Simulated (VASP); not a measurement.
# Ru9CO in VASP: single point with PBE+D3(BJ)

Aim: the single point of Ru9CO with PBE+D3(BJ).

All numbers are computed with VASP 6.6.1; they aren't measurements. Logs are shortened: lines on timing, memory, paths and dates and some standing lists are left out, and cuts for length are marked.

### 1 The cell of the first run

The cell holds a slab with vacuum, 11 atoms: a = 4.672 Å, b = 4.672 Å, c = 24.416 Å, α = 90.00°, β = 90.00°, γ = 120.00°.

### 2 Single point, PBE+D3(BJ)

Contents of INCAR:

```
SYSTEM = Ru9CO
  PREC = Accurate
  ENCUT = 520
  EDIFF = 1E-6
  ISMEAR = 0
  SIGMA = 0.1
  LREAL = .False.
  LASPH = .True.
  NELM = 100
  ALGO = Normal
  ISIF = 2
  LWAVE = .False.
  LCHARG = .False.
  LDIPOL = .True.
  IDIPOL = 3
  DIPOL = 0.5 0.5 0.465
  GGA = PE
  IVDW = 12
  NBANDS = 79
```

Contents of KPOINTS:

```
Automatic mesh
0
Gamma
  6 6 1
  0 0 0
```

Contents of POSCAR:

```
Ru9CO
1.0
    4.6723712124      0.0000000000      0.0000000000
   -2.3361856062      4.0463921659      0.0000000000
    0.0000000000      0.0000000000     24.4158179923
Ru C O
9 1 1
Direct
    0.3333333333      0.3333333333      0.3481349673
    0.6666666667      0.0000000000      0.3481349673
    0.0000000000      0.6666666667      0.3481349673
    0.6666666667      0.6676422356      0.4336320064
   -0.0007258794      0.3340031299      0.4318871481
    0.3340592127      0.0013956759      0.4318871481
    0.3358350542      0.3395588800      0.5194868223
    0.6666666667      0.0026993167      0.5177448302
   -0.0025017208      0.6703904925      0.5194868223
    0.6666666667      0.5486787232      0.5836667166
    0.6666666667      0.5717032744      0.6317214762
```

Potentials or basis: VASP PAW PBE potentials, release 64 (Ru_pv, C, O).

Started as:

```
$ cat potpaw_PBE.64/Ru_pv/POTCAR potpaw_PBE.64/C/POTCAR potpaw_PBE.64/O/POTCAR > POTCAR
$ mpirun -np 1 vasp_std > vasp.out
```

OUTCAR:

```text
SYSTEM = Ru9CO
   PREC = Accurate
   ENCUT = 520
   EDIFF = 1E-6
   ISMEAR = 0
   LREAL = .False.
   LASPH = .True.
   NELM = 100
   ISIF = 2
   GGA = PE
   IVDW = 12
 IVDW          = 12

 ion  position               nearest neighbor table
   1  0.333  0.333  0.348-   6 2.57   5 2.57   4 2.61   2 2.70   3 2.70   3 2.70   3 2.70   2 2.70
                             2 2.70
   2  0.667  0.000  0.348-   5 2.57   6 2.57   4 2.60   3 2.70   1 2.70   1 2.70   3 2.70   1 2.70
                             3 2.70
   3  0.000  0.667  0.348-   5 2.57   6 2.57   4 2.61   2 2.70   1 2.70   2 2.70   1 2.70   1 2.70
                             2 2.70
   4  0.667  0.668  0.434-   8 2.58   9 2.60   7 2.60   2 2.60   3 2.61   1 2.61   5 2.70   6 2.70
                             6 2.70   5 2.70   6 2.70   5 2.70
   5  0.999  0.334  0.432-   3 2.57   2 2.57   1 2.57   8 2.61   7 2.65   9 2.66   6 2.69   4 2.70
                             4 2.70   6 2.70   6 2.70   4 2.70
   6  0.334  0.001  0.432-   1 2.57   2 2.57   3 2.57   8 2.61   9 2.65   7 2.66   5 2.69   4 2.70
                             4 2.70   5 2.70   5 2.70   4 2.70
   7  0.336  0.340  0.519-  10 2.07   4 2.60   5 2.65   6 2.66   9 2.68   8 2.68   8 2.70   9 2.71
                             9 2.71   8 2.71
   8  0.667  0.003  0.518-   4 2.58   5 2.61   6 2.61  10 2.66   9 2.68   7 2.68   7 2.70   9 2.70
                             9 2.71   7 2.71
   9  0.997  0.670  0.519-  10 2.07   4 2.60   6 2.65   5 2.66   7 2.68   8 2.68   8 2.70   7 2.71
                             7 2.71   8 2.71
  10  0.667  0.549  0.584-  11 1.18   9 2.07   7 2.07   8 2.66
  11  0.667  0.572  0.632-  10 1.18

  LATTYP: Found a hexagonal cell.
 ALAT       =     4.6723712124
 C/A-ratio  =     5.2255732437

  Lattice vectors:

 A1 = (   4.6723712124,   0.0000000000,   0.0000000000)
 A2 = (  -2.3361856062,   4.0463921659,   0.0000000000)
 A3 = (   0.0000000000,   0.0000000000,  24.4158179923)

Analysis of symmetry for initial positions (statically):
=====================================================================
 Subroutine PRICEL returns:
 Original cell was already a primitive cell.

 Routine SETGRP: Setting up the symmetry group for a
 hexagonal supercell.

 Subroutine GETGRP returns: Found  2 space group operations
 (whereof  1 operations were pure point group operations)
 out of a pool of 24 trial point group operations.

The static configuration has the point symmetry C_1 .
 The point group associated with its full space group is C_1h.

Analysis of symmetry for dynamics (positions and initial velocities):
=====================================================================
 Subroutine PRICEL returns:
 Original cell was already a primitive cell.

 Routine SETGRP: Setting up the symmetry group for a
 hexagonal supercell.

 Subroutine GETGRP returns: Found  2 space group operations
 (whereof  1 operations were pure point group operations)
 out of a pool of 24 trial point group operations.

The dynamic configuration has the point symmetry C_1 .
 The point group associated with its full space group is C_1h.

 Subroutine INISYM returns: Found  2 space group operations
 (whereof  1 operations are pure point group operations),
 and found     1 'primitive' translations

----------------------------------------------------------------------------------------

                                     Primitive cell

  volume of cell :     461.6115

  direct lattice vectors                    reciprocal lattice vectors
     4.672371212  0.000000000  0.000000000     0.214024091  0.123566866  0.000000000
    -2.336185606  4.046392166  0.000000000     0.000000000  0.247133733  0.000000000
     0.000000000  0.000000000 24.415817992     0.000000000  0.000000000  0.040957055

  length of vectors
     4.672371212  4.672371212 24.415817992     0.247133733  0.247133733  0.040957055

  position of ions in fractional coordinates (direct lattice)
     0.333333333  0.333333333  0.348134967
     0.666666667  0.000000000  0.348134967
     0.000000000  0.666666667  0.348134967
     0.666666667  0.667642236  0.433632006
     0.999274121  0.334003130  0.431887148
     0.334059213  0.001395676  0.431887148
     0.335835054  0.339558880  0.519486822
     0.666666667  0.002699317  0.517744830
     0.997498279  0.670390492  0.519486822
     0.666666667  0.548678723  0.583666717
     0.666666667  0.571703274  0.631721476
[... 38 lines left out ...]

 Found     13 irreducible k-points:

 Following reciprocal coordinates:
            Coordinates               Weight
  0.000000  0.000000  0.000000      1.000000
  0.166667 -0.000000  0.000000      2.000000
  0.000000  0.166667  0.000000      4.000000
  0.333333 -0.000000  0.000000      2.000000
  0.000000  0.333333  0.000000      4.000000
  0.500000 -0.000000  0.000000      1.000000
  0.000000  0.500000  0.000000      2.000000
  0.166667  0.166667  0.000000      4.000000
 -0.166667  0.333333  0.000000      2.000000
  0.333333  0.166667  0.000000      4.000000
 -0.166667  0.500000  0.000000      4.000000
  0.500000  0.333333  0.000000      4.000000
  0.333333  0.333333  0.000000      2.000000
   k-points           NKPTS =     13   k-points in BZ     NKDIM =     13   number of bands    NBANDS=     79
   number of dos      NEDOS =    301   number of ions     NIONS =     11
   total plane-waves  NPLWV = 248832
   dimension x,y,z NGX =    36 NGY =   36 NGZ =  192
   dimension x,y,z NGXF=    72 NGYF=   72 NGZF=  384
   ions per type =               9   1   1
   NGX,Y,Z   is equivalent  to a cutoff of  12.81, 12.81, 13.07 a.u.
   NGXF,Y,Z  is equivalent  to a cutoff of  25.62, 25.62, 26.15 a.u.
 SYSTEM =  Ru9CO
   PREC   = accura    normal or accurate (medium, high low for compatibility)
   ISTART =      0    job   : 0-new  1-cont  2-samecut
   ICHARG =      2    charge: 1-file 2-atom 10-const
   ISPIN  =      1    spin polarized calculation?
   LNONCOLLINEAR =      F non collinear calculations
   LSORBIT =      F    spin-orbit coupling
   LASPH  =      T    aspherical Exc in radial PAW
   ENCUT  =  520.0 eV  38.22 Ry    6.18 a.u.   8.69  8.69 45.40*2*pi/ulx,y,z
   NELM   =    100;   NELMIN=  2; NELMDL= -5     # of ELM steps
   EDIFF  = 0.1E-05   stopping-criterion for ELM
   LREAL  =      F    real-space projection
   EDIFFG = 0.1E-04   stopping-criterion for IOM
   NSW    =      0    number of steps for IOM
   IBRION =     -1    ionic relax: 0-MD 1-quasi-New 2-CG
   NFREE  =      0    steps in history (QN), initial steepest desc. (CG)
   ISIF   =      2    stress and relaxation
   ISYM   =      2    0-nonsym 1-usesym 2-fastsym
   POTIM  = 0.5000    time-step for ionic-motion
   TEBEG  =    0.0;   TEEND  =   0.0 temperature during run
   PSTRESS=    0.0 pullay stress
   NELECT =     136.0000    total number of electrons
   NUPDOWN=      -1.0000    fix difference up-down
   EMIN   =  10.00;   EMAX   =-10.00  energy-range for DOS
   EFERMI =   0.00;   METHOD = LEGACY
   ISMEAR =     0;   SIGMA  =   0.10  broadening in eV -4-tet -1-fermi 0-gaus
   EFERMI_NEDOS =   21; number of points for ismear=-14 and -15
   IALGO  =     38    algorithm
   IMIX   =      4    mixing-type and parameters
     AMIX     =   0.40;   BMIX     =  1.00
     AMIX_MAG =   1.60;   BMIX_MAG =  1.00
  volume/ion in A,a.u.               =      41.96       283.19
  Fermi-wavevector in a.u.,A,eV,Ry     =   1.089337  2.058549 16.145424  1.186655
  Thomas-Fermi vector in A             =   2.225538
   LORBIT       =      0    0 simple, 1 ext, 2 COOP (PROOUT), +10 PAW based schemes
   GGA     = PE    functional components
   LHFCALC =     F    Hartree Fock is set to
   AEXX    =    0.0000 exact exchange contribution
   IVDW    =    12    specifies the selected vdW correction
   LEPSILON=     F    determine dielectric tensor
   LRPA    =     F    only Hartree local field effects (RPA)
 non-spin polarized calculation
 Gauss-broadening in eV      SIGMA  =   0.10
  energy-cutoff  :      520.00
  volume of cell :      461.61
 maximum number of plane-waves:     12472
 NGX is ok and might be reduce to    36
   NGX = 17   NGY = 17   NGZ = 91

 dipolmoment           0.000000      0.000000     -0.579037 electrons x Angstroem

 number of electron     135.9999977 magnetization

 dipolmoment           0.000000      0.000000      0.136943 electrons x Angstroem

 Free energy of the ion-electron system (eV)
  ---------------------------------------------------
  ext. energy  EPLUGINS =         0.00000000
  ---------------------------------------------------
  free energy    TOTEN  =       -93.44979286 eV

  energy without entropy =      -93.40270310  energy(sigma->0) =      -93.42624798

 E-fermi :  -0.3577     XC(G=0):  -4.9348

 val. band max:       -0.3583859736   @ k =   0.0000   0.3333   0.0000
 cond. band min:      -0.3496184461   @ k =   0.5000  -0.0000   0.0000
 fundamental gap:      0.0087675275
 Fermi energy:        -0.3576598932

 k-point     1 :       0.0000    0.0000    0.0000
  band No.  band energies     occupation
      1     -44.0456      2.00000
      2     -43.9580      2.00000
      3     -43.9548      2.00000
      4     -43.8536      2.00000
      5     -43.8488      2.00000
      6     -43.8331      2.00000
[... 1055 lines left out ...]
     78       0.5957      0.00000
     79       0.6073      0.00000

------------------------ aborting loop because EDIFF is reached ----------------------------------------

 vacuum level on the upper side and lower side of the slab       (xc-potential included)         0.479        -0.807

 Edisp (eV)   -4.04784

 E8    (eV) :    -1.8951

  FORCE on cell =-STRESS in cart. coord.  units (eV):
  Direction    XX          YY          ZZ          XY          YZ          ZX
  --------------------------------------------------------------------------------------
  -------------------------------------------------------------------------------------
  Total      -5.71543    -5.29116     0.75543    -0.36743     0.05214    -0.03011
  in kB     -19.83732   -18.36473     2.62196    -1.27529     0.18096    -0.10449
  external pressure =      -11.86 kB  Pullay stress =        0.00 kB

 VOLUME and BASIS-vectors are now :
 -----------------------------------------------------------------------------
  energy-cutoff  :      520.00
  volume of cell :      461.61
      direct lattice vectors                 reciprocal lattice vectors
     4.672371212  0.000000000  0.000000000     0.214024091  0.123566866  0.000000000
    -2.336185606  4.046392166  0.000000000     0.000000000  0.247133733  0.000000000
     0.000000000  0.000000000 24.415817992     0.000000000  0.000000000  0.040957055

 POSITION                                       TOTAL-FORCE (eV/Angst)
 -----------------------------------------------------------------------------------
      0.77873      1.34880      8.50000        -0.110631     -0.003048      0.002339
      3.11491      0.00000      8.50000         0.052587     -0.091083     -0.052261
     -1.55746      2.69759      8.50000         0.057956      0.094285      0.002339
      1.55518      2.70154     10.58748        -0.001791      0.003102      0.007771
      3.88869      1.35151     10.54488         0.000627      0.001792      0.019249
      1.55759      0.00565     10.54488        -0.001865      0.000353      0.019249
      0.77587      1.37399     12.68370        -0.007287     -0.010354      0.000608
      3.10861      0.01092     12.64116        -0.001130      0.001957      0.000294
      3.09453      2.71266     12.68370         0.012610      0.001133      0.000608
      1.83310      2.22017     14.25070         0.030484     -0.052800     -0.685808
      1.77931      2.31334     15.42400        -0.031559      0.054663      0.685613
 -----------------------------------------------------------------------------------
    total drift:                               -0.000726      0.001257      0.003172

  FREE ENERGIE OF THE ION-ELECTRON SYSTEM (eV)
  ---------------------------------------------------
  free  energy   TOTEN  =       -97.4976339094 eV

  energy  without entropy=      -97.4505441424  energy(sigma->0) =      -97.47408903

 vacuum level on the upper side and lower side of the slab         5.859         4.550
```

Run time: 22 min. Hardware: 1 thread of Intel Xeon Platinum 8259CL at 2.50GHz (Skylake/Cascade Lake), shared host; peak memory 0.76 GiB.

Results:

* Free energy: -97.4976 eV
* Largest force: 0.689 eV/Å
* Band gap on the k mesh: zero (bands 68 and 69 overlap by 0.43 eV)
* Dispersion energy per atom: -0.368 eV

Forces in eV/Å, atoms in the order of the input:
```
Ru  -0.111 -0.003  0.002
Ru   0.053 -0.091 -0.052
Ru   0.058  0.094  0.002
Ru  -0.002  0.003  0.008
Ru   0.001  0.002  0.019
Ru  -0.002  0.000  0.019
Ru  -0.007 -0.010  0.001
Ru  -0.001  0.002  0.000
Ru   0.013  0.001  0.001
C    0.030 -0.053 -0.686
O   -0.032  0.055  0.686
```

Levels at points of the mesh, in eV from the Fermi level:
```csv
k point,band 64,band 65,band 66,band 67,band 68,band 69,band 70,band 71,band 72,band 73
"(0.00, 0.00, 0.00)",-1.13,-1.04,-0.77,-0.68,-0.18,0.28,0.47,0.48,0.58,0.61
"(0.50, 0.00, 0.00)",-0.69,-0.39,-0.31,0.01,0.32,0.38,0.45,0.55,0.56,0.92
"(0.00, 0.50, 0.00)",-0.65,-0.47,-0.16,0.03,0.23,0.38,0.42,0.45,0.63,0.94
```
